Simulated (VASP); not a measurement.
# NaMoO2 (R-3m) in VASP: notebook, part 2 of 2

VASP 6.6.1. Earlier steps stand in the parts before.

## (3) Single point, r2SCAN (volume scaled by 0.66)

Contents of POSCAR:

```
NaMoO2
1.0
    1.4076596780      0.8127126940      4.5442439493
   -1.4076596780      0.8127126940      4.5442439493
    0.0000000000     -1.6254253880      4.5442439493
Na Mo O
1 1 2
Direct
    0.5000000000      0.5000000000      0.5000000000
    0.0000000000      0.0000000000      0.0000000000
    0.2651039500      0.2651039500      0.2651039500
    0.7348960500      0.7348960500      0.7348960500
```

Contents of INCAR.step1:

```
SYSTEM = NaMoO2
ALGO = Normal ; EDIFF = 1E-4
ENCUT = 520 ; GGA = PE
ISMEAR = -1 ; LASPH = .True.
LCHARG = .False. ; LREAL = .False.
LWAVE = .True. ; NBANDS = 24
NELM = 100 ; PREC = Accurate
SIGMA = 0.05
```

Contents of INCAR.step2:

```
SYSTEM = NaMoO2
ALGO = Normal ; EDIFF = 1E-6
ENCUT = 520 ; ISIF = 2
ISMEAR = -1 ; ISTART = 1
LASPH = .True. ; LCHARG = .False.
LMIXTAU = .True. ; LREAL = .False.
LWAVE = .False. ; METAGGA = R2SCAN
NBANDS = 24 ; NELM = 100
PREC = Accurate ; SIGMA = 0.05
```

Contents of KPOINTS:

```
k-points
0
Gamma
  9 9 9
  0 0 0
```

Potentials or basis: VASP PAW PBE potentials, release 64 (Na_pv, Mo_sv, O).

Launch:

```sh
$ cat potpaw_PBE.64/Na_pv/POTCAR potpaw_PBE.64/Mo_sv/POTCAR potpaw_PBE.64/O/POTCAR > POTCAR
$ cp INCAR.step1 INCAR
$ mpirun -np 1 vasp_std > vasp.out
$ cp INCAR.step2 INCAR
$ mpirun -np 1 vasp_std > vasp.out
```

OUTCAR:

```text
SYSTEM = NaMoO2
   EDIFF = 1E-6
   ENCUT = 520
   ISIF = 2
   ISMEAR = -1
   ISTART = 1
   LASPH = .True.
   LREAL = .False.
   METAGGA = R2SCAN
   NELM = 100
   PREC = Accurate

 ion  position               nearest neighbor table
   1  0.500  0.500  0.500-   3 2.11   4 2.11   3 2.11   3 2.11   4 2.11   4 2.11   2 2.79   2 2.79
                             2 2.79   2 2.79   2 2.79   2 2.79
   2  0.000  0.000  0.000-   4 1.87   3 1.87   4 1.87   4 1.87   3 1.87   3 1.87   1 2.79   1 2.79
                             1 2.79   1 2.79   1 2.79   1 2.79
   3  0.265  0.265  0.265-   2 1.87   2 1.87   2 1.87   1 2.11   1 2.11   1 2.11
   4  0.735  0.735  0.735-   2 1.87   2 1.87   2 1.87   1 2.11   1 2.11   1 2.11

  LATTYP: Found a trigonal (rhomboedric) cell.
 ALAT       =     4.8261952678
 COS(alpha) =     0.8298564234

  Lattice vectors:

 A1 = (   1.4076596780,   0.8127126940,   4.5442439493)
 A2 = (  -1.4076596780,   0.8127126940,   4.5442439493)
 A3 = (   0.0000000000,  -1.6254253880,   4.5442439493)

Analysis of symmetry for initial positions (statically):
=====================================================================
 Subroutine PRICEL returns:
 Original cell was already a primitive cell.

 Routine SETGRP: Setting up the symmetry group for a
 trigonal (rhombohedral) supercell.

 Subroutine GETGRP returns: Found 12 space group operations
 (whereof 12 operations were pure point group operations)
 out of a pool of 12 trial point group operations.

The static configuration has the point symmetry D_3d.

Analysis of symmetry for dynamics (positions and initial velocities):
=====================================================================
 Subroutine PRICEL returns:
 Original cell was already a primitive cell.

 Routine SETGRP: Setting up the symmetry group for a
 trigonal (rhombohedral) supercell.

 Subroutine GETGRP returns: Found 12 space group operations
 (whereof 12 operations were pure point group operations)
 out of a pool of 12 trial point group operations.

The dynamic configuration has the point symmetry D_3d.

 Subroutine INISYM returns: Found 12 space group operations
 (whereof 12 operations are pure point group operations),
 and found     1 'primitive' translations

----------------------------------------------------------------------------------------

                                     Primitive cell

  volume of cell :      31.1923

  direct lattice vectors                    reciprocal lattice vectors
     1.407659678  0.812712694  4.544243949     0.355199490  0.205074521  0.073352869
    -1.407659678  0.812712694  4.544243949    -0.355199490  0.205074521  0.073352869
     0.000000000 -1.625425388  4.544243949     0.000000000 -0.410149043  0.073352869

  length of vectors
     4.826195268  4.826195268  4.826195268     0.416656790  0.416656790  0.416656790

  position of ions in fractional coordinates (direct lattice)
     0.500000000  0.500000000  0.500000000
     0.000000000  0.000000000  0.000000000
     0.265103950  0.265103950  0.265103950
     0.734896050  0.734896050  0.734896050

  ion indices of the primitive-cell ions
   primitive index   ion index
                 1           1
                 2           2
                 3           3
                 4           4

----------------------------------------------------------------------------------------

 KPOINTS: k-points

Automatic generation of k-mesh.
 Grid dimensions read from file:
 generate k-points for:    9    9    9

 Generating k-lattice:

  Cartesian coordinates                     Fractional coordinates (reciprocal lattice)
     0.039466610  0.022786058  0.008150319     0.111111111  0.000000000  0.000000000
    -0.039466610  0.022786058  0.008150319     0.000000000  0.111111111  0.000000000
     0.000000000 -0.045572116  0.008150319     0.000000000  0.000000000  0.111111111

  Length of vectors
     0.046295199  0.046295199  0.046295199

  Shift w.r.t. Gamma in fractional coordinates (k-lattice)
     0.000000000  0.000000000  0.000000000

 Subroutine IBZKPT returns following result:
 ===========================================

 Found     85 irreducible k-points:

 Following reciprocal coordinates:
            Coordinates               Weight
  0.000000  0.000000  0.000000      1.000000
  0.111111 -0.000000  0.000000      6.000000
  0.222222 -0.000000 -0.000000      6.000000
  0.333333 -0.000000 -0.000000      6.000000
  0.444444 -0.000000 -0.000000      6.000000
  0.111111  0.111111  0.000000      6.000000
[... 16 lines left out ...]
 -0.333333  0.333333  0.000000      6.000000
  0.444444  0.444444 -0.000000      6.000000
 [... further k-points ...]
   k-points           NKPTS =     85   k-points in BZ     NKDIM =     85   number of bands    NBANDS=     24
   number of dos      NEDOS =    301   number of ions     NIONS =      4
   total plane-waves  NPLWV =  46656
   dimension x,y,z NGX =    36 NGY =   36 NGZ =   36
   dimension x,y,z NGXF=    72 NGYF=   72 NGZF=   72
   ions per type =               1   1   2
   NGX,Y,Z   is equivalent  to a cutoff of  12.40, 12.40, 12.40 a.u.
   NGXF,Y,Z  is equivalent  to a cutoff of  24.80, 24.80, 24.80 a.u.
 SYSTEM =  NaMoO2
   PREC   = accura    normal or accurate (medium, high low for compatibility)
   ISTART =      1    job   : 0-new  1-cont  2-samecut
   ICHARG =      0    charge: 1-file 2-atom 10-const
   ISPIN  =      1    spin polarized calculation?
   LNONCOLLINEAR =      F non collinear calculations
   LSORBIT =      F    spin-orbit coupling
   LASPH  =      T    aspherical Exc in radial PAW
   ENCUT  =  520.0 eV  38.22 Ry    6.18 a.u.   8.97  8.97  8.97*2*pi/ulx,y,z
   NELM   =    100;   NELMIN=  2; NELMDL=  0     # of ELM steps
   EDIFF  = 0.1E-05   stopping-criterion for ELM
   LREAL  =      F    real-space projection
   EDIFFG = 0.1E-04   stopping-criterion for IOM
   NSW    =      0    number of steps for IOM
   IBRION =     -1    ionic relax: 0-MD 1-quasi-New 2-CG
   NFREE  =      0    steps in history (QN), initial steepest desc. (CG)
   ISIF   =      2    stress and relaxation
   ISYM   =      2    0-nonsym 1-usesym 2-fastsym
   POTIM  = 0.5000    time-step for ionic-motion
   TEBEG  =    0.0;   TEEND  =   0.0 temperature during run
   PSTRESS=    0.0 pullay stress
   NELECT =      33.0000    total number of electrons
   NUPDOWN=      -1.0000    fix difference up-down
   EMIN   =  10.00;   EMAX   =-10.00  energy-range for DOS
   EFERMI =   0.00;   METHOD = LEGACY
   ISMEAR =    -1;   SIGMA  =   0.05  broadening in eV -4-tet -1-fermi 0-gaus
   EFERMI_NEDOS =   21; number of points for ismear=-14 and -15
   IALGO  =     38    algorithm
   IMIX   =      4    mixing-type and parameters
     AMIX     =   0.40;   BMIX     =  1.00
     AMIX_MAG =   1.60;   BMIX_MAG =  1.00
  volume/ion in A,a.u.               =       7.80        52.62
  Fermi-wavevector in a.u.,A,eV,Ry     =   1.668131  3.152311 37.860423  2.782663
  Thomas-Fermi vector in A             =   2.754032
   LORBIT       =      0    0 simple, 1 ext, 2 COOP (PROOUT), +10 PAW based schemes
   METAGGA = R2SCAN    functional components
   LHFCALC =     F    Hartree Fock is set to
   AEXX    =    0.0000 exact exchange contribution
   IVDW    =     0    specifies the selected vdW correction
   LEPSILON=     F    determine dielectric tensor
   LRPA    =     F    only Hartree local field effects (RPA)
 non-spin polarized calculation
  energy-cutoff  :      520.00
  volume of cell :       31.19
 maximum number of plane-waves:       851
   NGX = 17   NGY = 17   NGZ = 17

 number of electron      32.9999995 magnetization

 Free energy of the ion-electron system (eV)
  ---------------------------------------------------
  ext. energy  EPLUGINS =         0.00000000
  ---------------------------------------------------
  free energy    TOTEN  =       -43.52328260 eV

  energy without entropy =      -43.51417126  energy(sigma->0) =      -43.51872693

 E-fermi :  13.5031     XC(G=0): -14.4912

 val. band max:       13.4994839896   @ k =  -0.2222   0.4444   0.2222
 cond. band min:      13.5056641104   @ k =  -0.3333  -0.4444   0.2222
 fundamental gap:      0.0061801207
 Fermi energy:        13.5030943851

 k-point     1 :       0.0000    0.0000    0.0000
  band No.  band energies     occupation
      1     -51.2386      2.00000
      2     -25.0962      2.00000
      3     -24.3647      2.00000
      4     -24.3647      2.00000
      5     -13.5717      2.00000
      6     -13.0223      2.00000
[... 637 lines left out ...]
     23      24.3440      0.00000
     24      27.1266      0.00000

 [... further k-points ...]
[... 5 lines left out ...]
  --------------------------------------------------------------------------------------
  -------------------------------------------------------------------------------------
  Total       28.3061001     28.3061001     28.9835907      0.0000000      0.0000000      0.0000000
  in kB     1453.9283948   1453.9283947   1488.7273583      0.0000000      0.0000000      0.0000000
  external PRESSURE =    1465.5280493 kB  Pullay stress =       0.0000000 kB

 VOLUME and BASIS-vectors are now :
 -----------------------------------------------------------------------------
  energy-cutoff  :      520.00
  volume of cell :       31.19
      direct lattice vectors                 reciprocal lattice vectors
     1.407659678  0.812712694  4.544243949     0.355199490  0.205074521  0.073352869
    -1.407659678  0.812712694  4.544243949    -0.355199490  0.205074521  0.073352869
     0.000000000 -1.625425388  4.544243949     0.000000000 -0.410149043  0.073352869

 POSITION                                       TOTAL-FORCE (eV/Angst)
 -----------------------------------------------------------------------------------
      0.00000      0.00000      6.81637         0.000000      0.000000     -0.000000
      0.00000      0.00000      0.00000        -0.000000      0.000000     -0.000000
      0.00000      0.00000      3.61409        -0.000000      0.000000     -9.033806
      0.00000      0.00000     10.01864        -0.000000     -0.000000      9.033806
 -----------------------------------------------------------------------------------
    total drift:                               -0.000000     -0.000000     -0.000000

  FREE ENERGIE OF THE ION-ELECTRON SYSTEM (eV)
  ---------------------------------------------------
  free  energy   TOTEN  =       -43.5232826023 eV

  energy  without entropy=      -43.5141712564  energy(sigma->0) =      -43.51872693
```

Wall time 9.2 min (1 thread of AMD EPYC 7R43 (Zen 3), shared host); peak memory 0.22 GiB.

What came out:

```
Free energy   : -43.5233 eV
Pressure      : 146.6 GPa
Largest force : 9.034 eV/Å
```

Forces in eV/Å, atoms in the order of the input:
```
Na   0.000  0.000  0.000
Mo   0.000  0.000  0.000
O    0.000  0.000 -9.034
O    0.000  0.000  9.034
```

Levels at points of the mesh, in eV from the Fermi level:
```tsv
k point	band 15	band 16	band 17	band 18	band 19	band 20
(0.00, 0.00, 0.00)	-6.55	-1.92	-1.92	1.09	3.81	5.48
```

Caveat: the PAW data sets were made with another functional, which shifts forces and pressure a little; an odd number of electrons without spin polarisation forces a metal; a magnetic or distorted state may lie lower.
